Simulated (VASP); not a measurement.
# Rb2Pd (Fmmm) in VASP: a series of runs

Runs on Rb2Pd. Level: PBEsol. Tasks: single point.

Everything below comes from runs of VASP 6.6.1. Logs are shortened: lines on timing, memory, paths and dates and some standing lists are left out, and cuts for length are marked.

### Step 1. The cell of the first run

Symmetry: Fmmm, No. 69, orthorhombic system. Conventional cell: a = 6.776 Å, b = 7.972 Å, c = 9.167 Å, α = 90.00°, β = 90.00°, γ = 90.00°. Rb (site symmetry 222) has 6 Rb at 3.39 to 4.58 Å and 4 Pd at 3.48 Å within 4.6 Å. Pd (site symmetry mmm) has 8 Rb at 3.48 Å within 4.6 Å.

### Step 2. Single point, PBEsol

The input, INCAR:

```
SYSTEM = Rb2Pd
PREC     = Accurate       ! precision mode
ENCUT    = 520            ! plane-wave cutoff, eV
EDIFF    = 1E-6           ! SCF threshold, eV
ISMEAR   = 0              ! smearing method
SIGMA    = 0.05           ! smearing width, eV
LREAL    = .FALSE.        ! projectors in reciprocal space
LASPH    = .TRUE.         ! aspherical terms in the spheres
NELM     = 60             ! most SCF steps
ALGO     = Normal         ! electronic algorithm
ISIF     = 2              ! what is computed and relaxed
LWAVE    = .FALSE.        ! write WAVECAR
LCHARG   = .TRUE.         ! write CHGCAR
GGA      = PS             ! functional
LELF     = .TRUE.         ! ELF
LVHAR    = .TRUE.       
NBANDS   = 21             ! bands
```

The input, KPOINTS:

```
Automatic mesh
0
G
  6 6 6
  0 0 0
```

The input, POSCAR:

```
Rb2Pd
1.0
    0.0000000000      4.5836469142      3.9857799254
    3.3879129366      0.0000000000      3.9857799254
    3.3879129366      4.5836469142      0.0000000000
Rb Pd
2 1
Direct
    0.2500000000      0.2500000000      0.2500000000
    0.7500000000      0.7500000000      0.7500000000
    0.0000000000      0.0000000000      0.0000000000
```

Potentials or basis: VASP PAW PBE potentials, release 64 (Rb_sv, Pd).

Command:

```console
> cat potpaw_PBE.64/Rb_sv/POTCAR potpaw_PBE.64/Pd/POTCAR > POTCAR
> mpirun -np 1 vasp_std > vasp.out
```

OUTCAR:

```text
SYSTEM = Rb2Pd
   PREC = Accurate
   ENCUT = 520
   EDIFF = 1E-6
   ISMEAR = 0
   LREAL = .FALSE.
   LASPH = .TRUE.
   NELM = 60
   ISIF = 2
   GGA = PS

 ion  position               nearest neighbor table
   1  0.250  0.250  0.250-   2 3.39   2 3.39   3 3.48   3 3.48   3 3.48   3 3.48   2 3.99   2 3.99
                             2 4.58   2 4.58
   2  0.750  0.750  0.750-   1 3.39   1 3.39   3 3.48   3 3.48   3 3.48   3 3.48   1 3.99   1 3.99
                             1 4.58   1 4.58
   3  0.000  0.000  0.000-   2 3.48   2 3.48   1 3.48   2 3.48   1 3.48   1 3.48   2 3.48   1 3.48

  LATTYP: Found a face centered orthorhombic cell.
 ALAT       =     6.7758258732
 B/A-ratio  =     1.1764705882
 C/A-ratio  =     1.3529411765

  Lattice vectors:

 A1 = (   0.0000000000,   4.5836469142,  -3.9857799254)
 A2 = (   3.3879129366,   4.5836469142,   0.0000000000)
 A3 = (   3.3879129366,   0.0000000000,  -3.9857799254)

Analysis of symmetry for initial positions (statically):
=====================================================================
 Subroutine PRICEL returns:
 Original cell was already a primitive cell.

 Routine SETGRP: Setting up the symmetry group for a
 face centered orthorhombic supercell.

 Subroutine GETGRP returns: Found  8 space group operations
 (whereof  8 operations were pure point group operations)
 out of a pool of  8 trial point group operations.

The static configuration has the point symmetry D_2h.

Analysis of symmetry for dynamics (positions and initial velocities):
=====================================================================
 Subroutine PRICEL returns:
 Original cell was already a primitive cell.

 Routine SETGRP: Setting up the symmetry group for a
 face centered orthorhombic supercell.

 Subroutine GETGRP returns: Found  8 space group operations
 (whereof  8 operations were pure point group operations)
 out of a pool of  8 trial point group operations.

The dynamic configuration has the point symmetry D_2h.

 Subroutine INISYM returns: Found  8 space group operations
 (whereof  8 operations are pure point group operations),
 and found     1 'primitive' translations

----------------------------------------------------------------------------------------

                                     Primitive cell

  volume of cell :     123.7903

  direct lattice vectors                    reciprocal lattice vectors
     0.000000000  4.583646914  3.985779925    -0.147583486  0.109083446  0.125445963
     3.387912937  0.000000000  3.985779925     0.147583486 -0.109083446  0.125445963
     3.387912937  4.583646914  0.000000000     0.147583486  0.109083446 -0.125445963

  length of vectors
     6.074229223  5.231098898  5.699804655     0.222298837  0.222298837  0.222298837

  position of ions in fractional coordinates (direct lattice)
     0.250000000  0.250000000  0.250000000
     0.750000000  0.750000000  0.750000000
     0.000000000  0.000000000  0.000000000

  ion indices of the primitive-cell ions
   primitive index   ion index
                 1           1
                 2           2
                 3           3

----------------------------------------------------------------------------------------

 KPOINTS: Automatic mesh

Automatic generation of k-mesh.
 Grid dimensions read from file:
 generate k-points for:    6    6    6

 Generating k-lattice:

  Cartesian coordinates                     Fractional coordinates (reciprocal lattice)
    -0.024597248  0.018180574  0.020907660     0.166666667  0.000000000  0.000000000
     0.024597248 -0.018180574  0.020907660    -0.000000000  0.166666667 -0.000000000
     0.024597248  0.018180574 -0.020907660     0.000000000  0.000000000  0.166666667

  Length of vectors
     0.037049806  0.037049806  0.037049806

  Shift w.r.t. Gamma in fractional coordinates (k-lattice)
     0.000000000  0.000000000  0.000000000

 Subroutine IBZKPT returns following result:
 ===========================================

 Found     46 irreducible k-points:

 Following reciprocal coordinates:
            Coordinates               Weight
  0.000000  0.000000  0.000000      1.000000
  0.166667  0.000000  0.000000      8.000000
  0.333333  0.000000  0.000000      8.000000
  0.500000 -0.000000  0.000000      4.000000
  0.166667  0.166667  0.000000      2.000000
  0.333333  0.166667 -0.000000      8.000000
[... 16 lines left out ...]
 -0.166667  0.166667  0.166667      8.000000
  0.500000  0.333333  0.166667      4.000000
 [... further k-points ...]
   k-points           NKPTS =     46   k-points in BZ     NKDIM =     46   number of bands    NBANDS=     21
   number of dos      NEDOS =    301   number of ions     NIONS =      3
   total plane-waves  NPLWV =  80640
   dimension x,y,z NGX =    48 NGY =   40 NGZ =   42
   dimension x,y,z NGXF=    96 NGYF=   80 NGZF=   84
   ions per type =               2   1
   NGX,Y,Z   is equivalent  to a cutoff of  13.14, 12.71, 12.25 a.u.
   NGXF,Y,Z  is equivalent  to a cutoff of  26.27, 25.42, 24.50 a.u.
 SYSTEM =  Rb2Pd
   PREC   = accura    normal or accurate (medium, high low for compatibility)
   ISTART =      0    job   : 0-new  1-cont  2-samecut
   ICHARG =      2    charge: 1-file 2-atom 10-const
   ISPIN  =      1    spin polarized calculation?
   LNONCOLLINEAR =      F non collinear calculations
   LSORBIT =      F    spin-orbit coupling
   LASPH  =      T    aspherical Exc in radial PAW
   ENCUT  =  520.0 eV  38.22 Ry    6.18 a.u.  11.29  9.73 10.60*2*pi/ulx,y,z
   NELM   =     60;   NELMIN=  2; NELMDL= -5     # of ELM steps
   EDIFF  = 0.1E-05   stopping-criterion for ELM
   LREAL  =      F    real-space projection
[... 7 lines left out ...]
   TEBEG  =    0.0;   TEEND  =   0.0 temperature during run
   PSTRESS=    0.0 pullay stress
   NELECT =      28.0000    total number of electrons
   NUPDOWN=      -1.0000    fix difference up-down
   EMIN   =  10.00;   EMAX   =-10.00  energy-range for DOS
   EFERMI =   0.00;   METHOD = LEGACY
   ISMEAR =     0;   SIGMA  =   0.05  broadening in eV -4-tet -1-fermi 0-gaus
   EFERMI_NEDOS =   21; number of points for ismear=-14 and -15
   IALGO  =     38    algorithm
   IMIX   =      4    mixing-type and parameters
     AMIX     =   0.40;   BMIX     =  1.00
     AMIX_MAG =   1.60;   BMIX_MAG =  1.00
  volume/ion in A,a.u.               =      41.26       278.46
  Fermi-wavevector in a.u.,A,eV,Ry     =   0.997467  1.884940 13.536990  0.994941
  Thomas-Fermi vector in A             =   2.129625
   LORBIT       =      0    0 simple, 1 ext, 2 COOP (PROOUT), +10 PAW based schemes
   GGA     = PS    functional components
   LHFCALC =     F    Hartree Fock is set to
   AEXX    =    0.0000 exact exchange contribution
   IVDW    =     0    specifies the selected vdW correction
   LEPSILON=     F    determine dielectric tensor
   LRPA    =     F    only Hartree local field effects (RPA)
 non-spin polarized calculation
 Gauss-broadening in eV      SIGMA  =   0.05
  energy-cutoff  :      520.00
  volume of cell :      123.79
 maximum number of plane-waves:      3361
 NGX is ok and might be reduce to    48
   NGX = 23   NGY = 19   NGZ = 21

 number of electron      28.0000000 magnetization

 Free energy of the ion-electron system (eV)
  ---------------------------------------------------
  ext. energy  EPLUGINS =         0.00000000
  ---------------------------------------------------
  free energy    TOTEN  =        -7.05048979 eV

  energy without entropy =       -7.05048870  energy(sigma->0) =       -7.05048924

 E-fermi :   1.2204     XC(G=0):  -7.6553

 val. band max:        1.1025033574   @ k =   0.5000   0.5000   0.0000
 cond. band min:       1.3376154637   @ k =   0.5000   0.0000   0.5000
 fundamental gap:      0.2351121063
 Fermi energy:         1.2204498195

 k-point     1 :       0.0000    0.0000    0.0000
  band No.  band energies     occupation
      1     -26.6069      2.00000
      2     -26.4121      2.00000
      3     -11.4562      2.00000
      4     -10.7359      2.00000
      5     -10.5933      2.00000
      6     -10.5212      2.00000
[... 13 lines left out ...]
     20       6.2525      0.00000
     21       7.2222      0.00000

 k-point     2 :       0.1667    0.0000    0.0000
  band No.  band energies     occupation
      1     -26.5939      2.00000
      2     -26.4252      2.00000
      3     -11.3790      2.00000
      4     -10.7276      2.00000
      5     -10.5892      2.00000
      6     -10.5443      2.00000
[... 13 lines left out ...]
     20       6.7635      0.00000
     21       7.1088      0.00000

 k-point     3 :       0.3333    0.0000    0.0000
  band No.  band energies     occupation
      1     -26.5583      2.00000
      2     -26.4610      2.00000
      3     -11.1610      2.00000
      4     -10.7019      2.00000
      5     -10.6034      2.00000
      6     -10.5713      2.00000
[... 13 lines left out ...]
     20       6.1899      0.00000
     21       6.9292      0.00000

 k-point     4 :       0.5000   -0.0000    0.0000
  band No.  band energies     occupation
      1     -26.5098      2.00000
      2     -26.5096      2.00000
      3     -10.8470      2.00000
      4     -10.8406      2.00000
      5     -10.6601      2.00000
      6     -10.6520      2.00000
[... 13 lines left out ...]
     20       6.1203      0.00000
     21       6.8587      0.00000

 k-point     5 :       0.1667    0.1667    0.0000
  band No.  band energies     occupation
      1     -26.5993      2.00000
      2     -26.4189      2.00000
      3     -11.4734      2.00000
      4     -10.6528      2.00000
      5     -10.6384      2.00000
      6     -10.5815      2.00000
[... 13 lines left out ...]
     20       6.4096      0.00000
     21       7.1900      0.00000
[... 382 lines left out ...]
     20       5.7067      0.00000
     21       6.9133      0.00000

 k-point    22 :      -0.3333    0.1667    0.1667
  band No.  band energies     occupation
      1     -26.5411      2.00000
      2     -26.4772      2.00000
      3     -11.2055      2.00000
      4     -10.8210      2.00000
      5     -10.6137      2.00000
      6     -10.4960      2.00000
[... 13 lines left out ...]
     20       6.1368      0.00000
     21       6.3637      0.00000

 k-point    23 :      -0.1667    0.1667    0.1667
  band No.  band energies     occupation
      1     -26.5242      2.00000
      2     -26.4952      2.00000
      3     -10.8767      2.00000
      4     -10.8371      2.00000
      5     -10.8082      2.00000
      6     -10.5691      2.00000
[... 13 lines left out ...]
     20       6.1863      0.00000
     21       6.9208      0.00000

 k-point    24 :       0.5000    0.3333    0.1667
  band No.  band energies     occupation
      1     -26.5829      2.00000
      2     -26.4335      2.00000
      3     -11.5142      2.00000
      4     -10.8929      2.00000
      5     -10.5949      2.00000
      6     -10.4688      2.00000
[... 13 lines left out ...]
     20       5.4978      0.00000
     21       6.2882      0.00000

 [... further k-points ...]

------------------------ aborting loop because EDIFF is reached ----------------------------------------

  FORCE on cell =-STRESS in cart. coord.  units (eV):
  Direction    XX          YY          ZZ          XY          YZ          ZX
  --------------------------------------------------------------------------------------
  -------------------------------------------------------------------------------------
  Total        2.3098595     -2.2153348      0.1599458      0.0000000      0.0000000      0.0000000
  in kB       29.8957495    -28.6723469      2.0701256      0.0000000      0.0000000      0.0000000
  external PRESSURE =       1.0978427 kB  Pullay stress =       0.0000000 kB

 VOLUME and BASIS-vectors are now :
 -----------------------------------------------------------------------------
  energy-cutoff  :      520.00
  volume of cell :      123.79
      direct lattice vectors                 reciprocal lattice vectors
     0.000000000  4.583646914  3.985779925    -0.147583486  0.109083446  0.125445963
     3.387912937  0.000000000  3.985779925     0.147583486 -0.109083446  0.125445963
     3.387912937  4.583646914  0.000000000     0.147583486  0.109083446 -0.125445963

 POSITION                                       TOTAL-FORCE (eV/Angst)
 -----------------------------------------------------------------------------------
      1.69396      2.29182      1.99289        -0.000000      0.000000      0.000000
      5.08187      6.87547      5.97867         0.000000      0.000000     -0.000000
      0.00000      0.00000      0.00000         0.000000     -0.000000      0.000000
 -----------------------------------------------------------------------------------
    total drift:                               -0.000000     -0.000000      0.000000

  FREE ENERGIE OF THE ION-ELECTRON SYSTEM (eV)
  ---------------------------------------------------
  free  energy   TOTEN  =        -7.0504897875 eV

  energy  without entropy=       -7.0504886970  energy(sigma->0) =       -7.05048924
```

Wall time 1.9 min (1 thread of AMD EPYC 7R13 (Zen 3), shared host); peak memory 0.29 GiB.

Results:

```
Free energy : -7.0505 eV
Pressure    : 0.1 GPa
```

Stress tensor (GPa, compression positive):
```
 2.99  0.00  0.00
 0.00 -2.87  0.00
 0.00  0.00  0.21
```

Caveat: the cell differs from its parent crystal (strain +e along x and -e along y -0.1500, strain +e along z and -e/2 along x and y +0.0000); the stress differs along the axes, from -3 to 3 GPa; the PAW data sets were made with another functional, which shifts forces and pressure a little.

[end of part 1 of 3]
